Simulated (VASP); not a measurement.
## SnTe: cell size against the level of theory

Aim: relax SnTe at several levels and hold each cell against experiment. The levels: PBE, LDA, r2SCAN and PBE + D3(BJ). LASPH is on for some levels and off for others; the table marks which. The start is a cell from a database of measured crystal structures.

Method: PBE; plane waves and PAW (Sn_d, Te), in the first sound run; inputs show where later runs differ, in VASP 6.6.1.

## 1. Set-up

Before any relaxation, the start is as follows. The structure is cubic, space group Fm-3m (No. 225). Conventional cell: a = 6.320 Å, b = 6.320 Å, c = 6.320 Å, α = 90.00°, β = 90.00°, γ = 90.00°. Sn has 6 Te at 3.16 Å nearest. Nearest to Te lie 6 Sn at 3.16 Å. Farther neighbours and most contacts between anions are not listed.

Structure file:

```xyz
2
Lattice="0.0000 3.1600 3.1600 3.1600 0.0000 3.1600 3.1600 3.1600 0.0000" Properties=species:S:1:pos:R:3 pbc="T T T"
Sn    0.0000    0.0000    0.0000
Te    3.1600    3.1600    3.1600
```

## 2. Relaxation with PBE

The start need not lie at this functional's minimum. ISIF = 3 frees volume, shape and positions, and EDIFFG sets the threshold on forces and stress at which the search stops. PBE, the usual starting point, adds the gradient of the density.

Input file INCAR:

```
SYSTEM = SnTe
PREC = Accurate
ENCUT = 520
EDIFF = 1E-06
NELM = 100
ISMEAR = -1
SIGMA = 0.05
LREAL = .FALSE.
ALGO = Normal
GGA = PE
NBANDS = 16
LORBIT = 11
LWAVE = .FALSE.
LCHARG = .FALSE.
KPAR = 2
IBRION = 2
NSW = 60
ISIF = 3
EDIFFG = -0.01
```

Input file POSCAR:

```
SnTe
1.0
    0.0000000000      3.1600000000      3.1600000000
    3.1600000000      0.0000000000      3.1600000000
    3.1600000000      3.1600000000      0.0000000000
Sn Te
1 1
Direct
    0.0000000000      0.0000000000      0.0000000000
    0.5000000000      0.5000000000      0.5000000000
```

Input file KPOINTS:

```
Automatic mesh
0
Gamma
6 6 6
0 0 0
```

Potentials, in the order of the species: Sn_d and Te (PBE family, release 64).

The run is started by

```console
> mpirun -np 2 vasp_std
```

What it wrote:

```text
[banner, memory and clock lines left out]
running    2 mpi-ranks, on    1 nodes
 distrk:  each k-point on    1 cores,    2 groups
 distr:  one band on    1 cores,    1 groups

 POSCAR found type information on POSCAR SnTe
 POSCAR found :  2 types and       2 ions
 LDA part: xc-table for (Slater+PW92), standard interpolation
 POSCAR, INCAR and KPOINTS ok, starting setup
 FFT: planning ... GRIDC
 FFT: planning ... GRID_SOFT
 FFT: planning ... GRID
 WAVECAR not read
 entering main loop
       N       E                     dE             d eps       ncg     rms          rms(c)
DAV:   1     0.129840455321E+03    0.12984E+03   -0.95968E+03   520   0.145E+03
DAV:   2     0.347197919358E+01   -0.12637E+03   -0.12349E+03   552   0.369E+02
DAV:   3    -0.729275693514E+01   -0.10765E+02   -0.10729E+02   680   0.899E+01
DAV:   4    -0.758999400975E+01   -0.29724E+00   -0.29721E+00   592   0.164E+01
DAV:   5    -0.760416494025E+01   -0.14171E-01   -0.14171E-01   784   0.325E+00    0.488E+00
DAV:   6    -0.754946494039E+01    0.54700E-01   -0.13092E-01   680   0.253E+00    0.309E+00
DAV:   7    -0.755045392439E+01   -0.98898E-03   -0.53013E-02   632   0.119E+00    0.795E-01
DAV:   8    -0.755054233217E+01   -0.88408E-04   -0.73486E-03   648   0.712E-01    0.180E-01
DAV:   9    -0.755067978343E+01   -0.13745E-03   -0.57077E-04   712   0.241E-01    0.386E-02
DAV:  10    -0.755066994488E+01    0.98385E-05   -0.86424E-05   656   0.856E-02    0.164E-02
DAV:  11    -0.755067416547E+01   -0.42206E-05   -0.38933E-05   648   0.528E-02    0.257E-02
DAV:  12    -0.755067399651E+01    0.16896E-06   -0.24805E-06   616   0.121E-02
   1 F= -.75506740E+01 E0= -.75494758E+01  d E =-.755067E+01
 curvature:   0.00 expect dE= 0.000E+00 dE for cont linesearch  0.000E+00
 trial: gam= 0.00000 g(F)=  0.201E-62 g(S)=  0.364E-01 ort = 0.000E+00 (trialstep = 0.100E+01)
 search vector abs. value=  0.364E-01
 bond charge predicted
       N       E                     dE             d eps       ncg     rms          rms(c)
DAV:   1    -0.798426839189E+01   -0.43359E+00   -0.96106E+00   624   0.478E+01    0.372E+00
DAV:   2    -0.765286623556E+01    0.33140E+00   -0.53287E-01   648   0.108E+01    0.158E+00
DAV:   3    -0.756856460348E+01    0.84302E-01   -0.24863E-01   656   0.679E+00    0.311E-01
DAV:   4    -0.756638258250E+01    0.21820E-02   -0.70439E-03   576   0.779E-01    0.311E-01
DAV:   5    -0.756505621332E+01    0.13264E-02   -0.11039E-03   688   0.246E-01    0.695E-02
DAV:   6    -0.756502654249E+01    0.29671E-04   -0.14130E-04   680   0.180E-01    0.189E-02
DAV:   7    -0.756502641638E+01    0.12611E-06   -0.48397E-06   592   0.187E-02
   2 F= -.75650264E+01 E0= -.75638561E+01  d E =-.143524E-01
 trial-energy change:   -0.014352  1 .order   -0.014622   -0.036367    0.007124
 step:   0.8310(harm=  0.8362)  dis= 0.00000  next Energy=    -7.565630 (dE=-0.150E-01)
 bond charge predicted
       N       E                     dE             d eps       ncg     rms          rms(c)
DAV:   1    -0.757770626267E+01   -0.12680E-01   -0.25780E-01   632   0.727E+00    0.637E-01
DAV:   2    -0.756806935203E+01    0.96369E-02   -0.15762E-02   640   0.188E+00    0.266E-01
DAV:   3    -0.756574432195E+01    0.23250E-02   -0.66704E-03   648   0.113E+00    0.554E-02
DAV:   4    -0.756568784039E+01    0.56482E-04   -0.19087E-04   584   0.127E-01    0.508E-02
DAV:   5    -0.756566148169E+01    0.26359E-04   -0.26301E-05   688   0.363E-02    0.124E-02
DAV:   6    -0.756566142480E+01    0.56881E-07   -0.34120E-06   576   0.275E-02
   3 F= -.75656614E+01 E0= -.75644291E+01  d E =-.149874E-01
 curvature:  -0.42 expect dE=-0.177E-05 dE for cont linesearch -0.177E-05
 trial: gam= 0.00000 g(F)=  0.271E-61 g(S)=  0.424E-05 ort =-0.393E-03 (trialstep = 0.966E+00)
 search vector abs. value=  0.424E-05
 reached required accuracy - stopping structural energy minimisation
```

It took 11 s on 2 MPI ranks of Intel Xeon 6975P-C (Granite Rapids), shared host; peak memory 0.42 GiB; 21 s of CPU time.

Lines that name or quote the potential files are left out of all logs, and their timing lines are given in words.

Parts of OUTCAR (step 2):

```text
ion  position               nearest neighbor table
   1  0.000  0.000  0.000-   2 3.16   2 3.16   2 3.16   2 3.16   2 3.16   2 3.16
   2  0.500  0.500  0.500-   1 3.16   1 3.16   1 3.16   1 3.16   1 3.16   1 3.16

  LATTYP: Found a face centered cubic cell.
 ALAT       =     6.3200000000

 Subroutine GETGRP returns: Found 48 space group operations
 (whereof 48 operations were pure point group operations)

The static configuration has the point symmetry O_h .

 Found     16 irreducible k-points:

   k-points           NKPTS =     16   k-points in BZ     NKDIM =     16   number of bands    NBANDS=     16

   dimension x,y,z NGX =    36 NGY =   36 NGZ =   36
   dimension x,y,z NGXF=    72 NGYF=   72 NGZF=   72

   ENCUT  =  520.0 eV  38.22 Ry    6.18 a.u.   8.31  8.31  8.31*2*pi/ulx,y,z

   NELECT =      20.0000    total number of electrons

 k-points in reciprocal lattice and weights: Automatic mesh
   0.00000000  0.00000000  0.00000000       0.005
   0.16666667  0.00000000  0.00000000       0.037
   0.33333333  0.00000000  0.00000000       0.037
   0.50000000  0.00000000  0.00000000       0.019
   0.16666667  0.16666667  0.00000000       0.028
   0.33333333  0.16666667  0.00000000       0.111
   0.50000000  0.16666667  0.00000000       0.111
  -0.33333333  0.16666667  0.00000000       0.111
  -0.16666667  0.16666667  0.00000000       0.056
[...]
-0.33333333  0.33333333  0.16666667       0.111
  -0.33333333  0.50000000  0.16666667       0.056

 average (electrostatic) potential at core
       1-101.2131       2 -88.2941

 E-fermi :   6.3491

 k-point     1 :       0.0000    0.0000    0.0000
  band No.  band energies     occupation
    ...
      6      -6.1041      2.00000
      7       1.4577      2.00000
      8       4.3251      2.00000
      9       4.3251      2.00000
     10       4.3251      2.00000
     11       9.5702      0.00000
     12       9.5702      0.00000
     13       9.5702      0.00000
     14      11.1735      0.00000
     15      11.1735      0.00000
    ...

 k-point     2 :       0.1667    0.0000    0.0000
  band No.  band energies     occupation
    ...
      6      -5.8909      2.00000
      7       0.5161      2.00000
      8       4.3680      2.00000
      9       4.3680      2.00000
     10       4.9378      2.00000
     11       8.6012      0.00000
     12       8.6012      0.00000
     13       8.6126      0.00000
     14      11.1657      0.00000
     15      11.7079      0.00000
    ...

 k-point     3 :       0.3333    0.0000    0.0000
  band No.  band energies     occupation
    ...
      6      -5.3433      2.00000
      7      -0.9803      2.00000
      8       4.5179      2.00000
      9       4.5179      2.00000
     10       5.6822      2.00000
     11       7.2981      0.00000
     12       7.3272      0.00000
     13       7.3272      0.00000
     14      12.1978      0.00000
     15      13.1734      0.00000
    ...

  Total       -0.0076530     -0.0076530     -0.0076530      0.0000000      0.0000000     -0.0000000
  in kB       -0.1862370     -0.1862370     -0.1862370      0.0000000      0.0000000     -0.0000000
  external PRESSURE =      -0.1862370 kB  Pullay stress =       0.0000000 kB

  energy-cutoff  :      520.00
  volume of cell :       65.84
      direct lattice vectors                 reciprocal lattice vectors
     0.000000000  3.204902778  3.204902778    -0.156010973  0.156010973  0.156010973
     3.204902778  0.000000000  3.204902778     0.156010973 -0.156010973  0.156010973
     3.204902778  3.204902778 -0.000000000     0.156010973  0.156010973 -0.156010973

 POSITION                                       TOTAL-FORCE (eV/Angst)
 -----------------------------------------------------------------------------------
      0.00000      0.00000      0.00000         0.000000      0.000000     -0.000000
      3.20490      3.20490      3.20490        -0.000000     -0.000000      0.000000
 -----------------------------------------------------------------------------------
    total drift:                                0.000000      0.000000      0.000000

  FREE ENERGIE OF THE ION-ELECTRON SYSTEM (eV)
  ---------------------------------------------------
  free  energy   TOTEN  =        -7.5656614248 eV

  energy  without entropy=       -7.5631966941  energy(sigma->0) =       -7.56442906

 reached required accuracy - stopping structural energy minimisation

 total charge
# of ion       s       p       d       tot
------------------------------------------
    1        1.373   0.699   9.977  12.049
    2        1.384   1.955   0.025   3.364
--------------------------------------------------
tot          2.758   2.654  10.002  15.414

[... 3 further parts left out ...]
```

The gap is read on the k-mesh alone, so it is an upper bound where the band edges lie off the mesh. The gap is under twice the smearing width, so the edge states are partly filled and the run can't tell a small gap from a semimetal. The run keeps the 48 symmetry operations of its start, so it cannot find a distortion of lower symmetry.

Relaxation path:

```csv
step,energy less that of the first step (eV),largest force (eV/Å),pressure (GPa),volume (Å³)
1,0.0000,0.0000,1.80,63.11
2,-0.0144,0.0000,-0.34,66.40
3,-0.0150,0.0000,-0.02,65.84
```

```csv
"conventional cell, symmetrised",before,after,change
a (Å),6.320,6.410,+1.4 %
b (Å),6.320,6.410,+1.4 %
c (Å),6.320,6.410,+1.4 %
volume (Å³/atom),31.55,32.92,+4.3 %
```

The relaxed structure:

```cif
data_structure
_symmetry_space_group_name_H-M 'P 1'
_symmetry_Int_Tables_number 1
_cell_length_a 4.5324
_cell_length_b 4.5324
_cell_length_c 4.5324
_cell_angle_alpha 60.000
_cell_angle_beta 60.000
_cell_angle_gamma 60.000
_cell_volume 65.84
loop_
_atom_site_label
_atom_site_type_symbol
_atom_site_fract_x
_atom_site_fract_y
_atom_site_fract_z
_atom_site_occupancy
Sn1 Sn 0.00000 0.00000 0.00000 1
Te2 Te 0.50000 0.50000 0.50000 1
```

This step gave:

- electrons: 20
- bands: 16
- irreducible k-points: 16
- symmetry operations: 48
- free energy (TOTEN): -7.566 eV
- energy at zero smearing: -7.564 eV
- Fermi energy: 6.349 eV
- pressure: -0.01862 GPa
- metallic: no
- valence top at k: 0.5, 0, 0
- conduction bottom at k: 0.5, 0, 0
- least direct gap at k: 0.5, 0, 0
- SCF cycles over all ionic steps: 25
- gap on the k-mesh: 0.05040 eV
- least direct gap on the k-mesh: 0.05040 eV

It ends with forces that vanish by symmetry and a pressure of -0.02 GPa. The volume lies +4.3 % from that of the database's start. The conventional cell has a = 6.410 Å.

## 3. Relaxation with LDA

This step: LDA; plane waves and PAW (Sn_d, Te) (VASP 6.6.1).

LDA, the lowest rung, knows the local density alone.

INCAR: that of step 2 with these lines changed.

```diff
@@ -9,3 +9,3 @@
 ALGO = Normal
-GGA = PE
+GGA = CA
 NBANDS = 16
```

POSCAR is that of step 2.

KPOINTS is that of step 2.

The run is started by

```console
> mpirun -np 2 vasp_std
```

What it wrote:

```text
[banner, memory and clock lines left out]
running    2 mpi-ranks, on    1 nodes
 distrk:  each k-point on    1 cores,    2 groups
 distr:  one band on    1 cores,    1 groups

 POSCAR found type information on POSCAR SnTe
 POSCAR found :  2 types and       2 ions
|                                                                             |
|               ----> ADVICE to this user running VASP <----                  |
|                                                                             |
|     You enforced a specific xc type in the INCAR file but a different       |
|     [... a line on the potential file left out ...]
|     I HOPE YOU KNOW WHAT YOU ARE DOING!                                     |
|                                                                             |

 LDA part: xc-table for (Slater(with rela. corr.)+CA(PZ))
 , standard interpolation
 POSCAR, INCAR and KPOINTS ok, starting setup
 FFT: planning ... GRIDC
 FFT: planning ... GRID_SOFT
 FFT: planning ... GRID
 WAVECAR not read
 entering main loop
       N       E                     dE             d eps       ncg     rms          rms(c)
DAV:   1     0.128704178382E+03    0.12870E+03   -0.95691E+03   520   0.145E+03
DAV:   2     0.209210035223E+01   -0.12661E+03   -0.12374E+03   560   0.367E+02
DAV:   3    -0.863004008538E+01   -0.10722E+02   -0.10685E+02   680   0.894E+01
DAV:   4    -0.893048718517E+01   -0.30045E+00   -0.30042E+00   600   0.166E+01
DAV:   5    -0.894504645751E+01   -0.14559E-01   -0.14559E-01   800   0.328E+00    0.476E+00
DAV:   6    -0.887455354752E+01    0.70493E-01   -0.16481E-01   696   0.373E+00    0.308E+00
DAV:   7    -0.887099714004E+01    0.35564E-02   -0.49379E-02   664   0.168E+00    0.780E-01
DAV:   8    -0.887014197579E+01    0.85516E-03   -0.66341E-03   632   0.747E-01    0.170E-01
DAV:   9    -0.887016311298E+01   -0.21137E-04   -0.55088E-04   680   0.184E-01    0.524E-02
DAV:  10    -0.887015171537E+01    0.11398E-04   -0.47460E-05   704   0.620E-02    0.267E-02
DAV:  11    -0.887015140243E+01    0.31295E-06   -0.22356E-05   696   0.458E-02    0.156E-02
DAV:  12    -0.887015098516E+01    0.41727E-06   -0.23225E-06   504   0.165E-02
   1 F= -.88701510E+01 E0= -.88690340E+01  d E =-.887015E+01
 curvature:   0.00 expect dE= 0.000E+00 dE for cont linesearch  0.000E+00
 trial: gam= 0.00000 g(F)=  0.704E-63 g(S)=  0.346E-01 ort = 0.000E+00 (trialstep = 0.100E+01)
 search vector abs. value=  0.346E-01
 bond charge predicted
       N       E                     dE             d eps       ncg     rms          rms(c)
DAV:   1    -0.931829852731E+01   -0.44815E+00   -0.88315E+00   616   0.418E+01    0.393E+00
DAV:   2    -0.896452072908E+01    0.35378E+00   -0.61787E-01   648   0.126E+01    0.156E+00
DAV:   3    -0.888511003278E+01    0.79411E-01   -0.21786E-01   656   0.673E+00    0.323E-01
DAV:   4    -0.888254567008E+01    0.25644E-02   -0.72715E-03   584   0.765E-01    0.315E-01
DAV:   5    -0.888136621719E+01    0.11795E-02   -0.74698E-04   720   0.206E-01    0.844E-02
DAV:   6    -0.888130882183E+01    0.57395E-04   -0.12592E-04   688   0.165E-01    0.106E-02
DAV:   7    -0.888130671336E+01    0.21085E-05   -0.46868E-06   608   0.186E-02    0.520E-03
DAV:   8    -0.888130650004E+01    0.21332E-06   -0.68944E-07   368   0.836E-03
   2 F= -.88813065E+01 E0= -.88806516E+01  d E =-.111555E-01
 trial-energy change:   -0.011156  1 .order   -0.010707   -0.034564    0.013150
 step:   0.7354(harm=  0.7244)  dis= 0.00000  next Energy=    -8.883038 (dE=-0.129E-01)
 bond charge predicted
       N       E                     dE             d eps       ncg     rms          rms(c)
DAV:   1    -0.891337061690E+01   -0.32064E-01   -0.65711E-01   616   0.124E+01    0.103E+00
DAV:   2    -0.888911663436E+01    0.24254E-01   -0.40693E-02   648   0.315E+00    0.419E-01
DAV:   3    -0.888334521949E+01    0.57714E-02   -0.16264E-02   656   0.183E+00    0.794E-02
DAV:   4    -0.888316642908E+01    0.17879E-03   -0.51810E-04   560   0.207E-01    0.848E-02
DAV:   5    -0.888307618255E+01    0.90247E-04   -0.66605E-05   752   0.612E-02    0.190E-02
DAV:   6    -0.888307337670E+01    0.28059E-05   -0.11835E-05   640   0.544E-02    0.368E-03
DAV:   7    -0.888307318020E+01    0.19649E-06   -0.27640E-07   328   0.477E-03
   3 F= -.88830732E+01 E0= -.88823229E+01  d E =-.129222E-01
 curvature:  -0.36 expect dE=-0.591E-07 dE for cont linesearch -0.591E-07
 trial: gam=-0.00217 g(F)=  0.414E-61 g(S)=  0.163E-06 ort = 0.752E-04 (trialstep = 0.947E+00)
 search vector abs. value=  0.101E-09
 reached required accuracy - stopping structural energy minimisation
```

It took 9.6 s on 2 MPI ranks; peak memory 0.33 GiB; 18 s of CPU time.

Parts of OUTCAR (step 3):

```text
The static configuration has the point symmetry O_h .

 Found     16 irreducible k-points:

   NELECT =      20.0000    total number of electrons

 E-fermi :   7.0352

 k-point     1 :       0.0000    0.0000    0.0000
  band No.  band energies     occupation
    ...
      6      -6.0258      2.00000
      7       2.3291      2.00000
      8       4.8051      2.00000
      9       4.8051      2.00000
     10       4.8051      2.00000
     11      10.3511      0.00000
     12      10.3511      0.00000
     13      10.3511      0.00000
     14      11.7464      0.00000
     15      11.7464      0.00000
    ...

 k-point     2 :       0.1667    0.0000    0.0000
  band No.  band energies     occupation
    ...
      6      -5.7834      2.00000
      7       1.1328      2.00000
      8       4.8508      2.00000
      9       4.8508      2.00000
     10       5.5992      2.00000
     11       9.2827      0.00000
     12       9.2827      0.00000
     13       9.3340      0.00000
     14      11.7060      0.00000
     15      12.3176      0.00000
    ...

  Total       -0.0015027     -0.0015027     -0.0015027     -0.0000000     -0.0000000      0.0000000
  in kB       -0.0395871     -0.0395871     -0.0395871     -0.0000000     -0.0000000      0.0000000
  external PRESSURE =      -0.0395871 kB  Pullay stress =       0.0000000 kB

  energy-cutoff  :      520.00
  volume of cell :       60.82
      direct lattice vectors                 reciprocal lattice vectors
    -0.000000000  3.121260963  3.121260963    -0.160191668  0.160191668  0.160191668
     3.121260963 -0.000000000  3.121260963     0.160191668 -0.160191668  0.160191668
     3.121260963  3.121260963 -0.000000000     0.160191668  0.160191668 -0.160191668

 POSITION                                       TOTAL-FORCE (eV/Angst)
 -----------------------------------------------------------------------------------
      0.00000      0.00000      0.00000        -0.000000      0.000000     -0.000000
      3.12126      3.12126      3.12126         0.000000     -0.000000      0.000000
 -----------------------------------------------------------------------------------
    total drift:                               -0.000000      0.000000      0.000000

  FREE ENERGIE OF THE ION-ELECTRON SYSTEM (eV)
  ---------------------------------------------------
  free  energy   TOTEN  =        -8.8830731802 eV

  energy  without entropy=       -8.8815725237  energy(sigma->0) =       -8.88232285

 total charge
# of ion       s       p       d       tot
------------------------------------------
    1        1.352   0.779   9.995  12.125
    2        1.400   1.958   0.032   3.390
--------------------------------------------------
tot          2.752   2.736  10.027  15.515

[... 8 parts as in an earlier step ...]

[... 5 further parts left out ...]
```

CONTCAR:

```
SnTe
   1.00000000000000
    -0.0000000000000000    3.1212609627783952    3.1212609627783952
     3.1212609627783952   -0.0000000000000000    3.1212609627783952
     3.1212609627783952    3.1212609627783952   -0.0000000000000000
  Sn              Te
     1     1
Direct
     0.0000000000000000    0.0000000000000000    0.0000000000000000
     0.5000000000000000    0.5000000000000000    0.5000000000000000
```

The PAW data sets were made with PBE, though LDA sets exist; this is a small mismatch.

The steps of the relaxation:

```csv
step,energy less that of the first step (eV),largest force (eV/Å),pressure (GPa),volume (Å³)
1,0.0000,0.0000,-1.75,63.11
2,-0.0112,0.0000,0.70,60.01
3,-0.0129,0.0000,0.00,60.82
```

```csv
"conventional cell, symmetrised",before,after,change
a (Å),6.320,6.243,-1.2 %
b (Å),6.320,6.243,-1.2 %
c (Å),6.320,6.243,-1.2 %
volume (Å³/atom),31.55,30.41,-3.6 %
```

Final coordinates:

```xyz
2
Lattice="0.0000 3.1213 3.1213 3.1213 0.0000 3.1213 3.1213 3.1213 0.0000" Properties=species:S:1:pos:R:3 pbc="T T T"
Sn    0.0000    0.0000    0.0000
Te    3.1213    3.1213    3.1213
```

Numbers from this step:

```yaml
free_energy_toten: -8.883 eV
energy_at_zero_smearing: -8.882 eV
fermi_energy: 7.035 eV
pressure: -0.003959 GPa
scf_cycles_over_all_ionic_steps: 27
gap_on_the_k_mesh: 0.2022 eV
least_direct_gap_on_the_k_mesh: 0.2022 eV
```

It ends at 30.41 Å³/atom, -3.6 % from the start, with 0.00 GPa left. The conventional cell has a = 6.243 Å.

(Part 1 of 2 ends here.)

[Lines on the potential files, build, host, timing and source positions are cut from VASP's logs without a mark.]

[Logs are printed without paths, hosts, clocks, repeated set-up lines and the standing remarks that a program may print on its own settings, such as how far it seeks lower states.]

[Hosts, paths, dates, database ids (printed as entryN), source tags and the programs' standing remarks are cut or masked in the printed files.]

[A measured line is paired with the nearest computed mode of its activity, which favours agreement.]

[In band tables of VASP the shares of atoms and orbitals are scaled to a sum of 1 inside the atoms' spheres.]
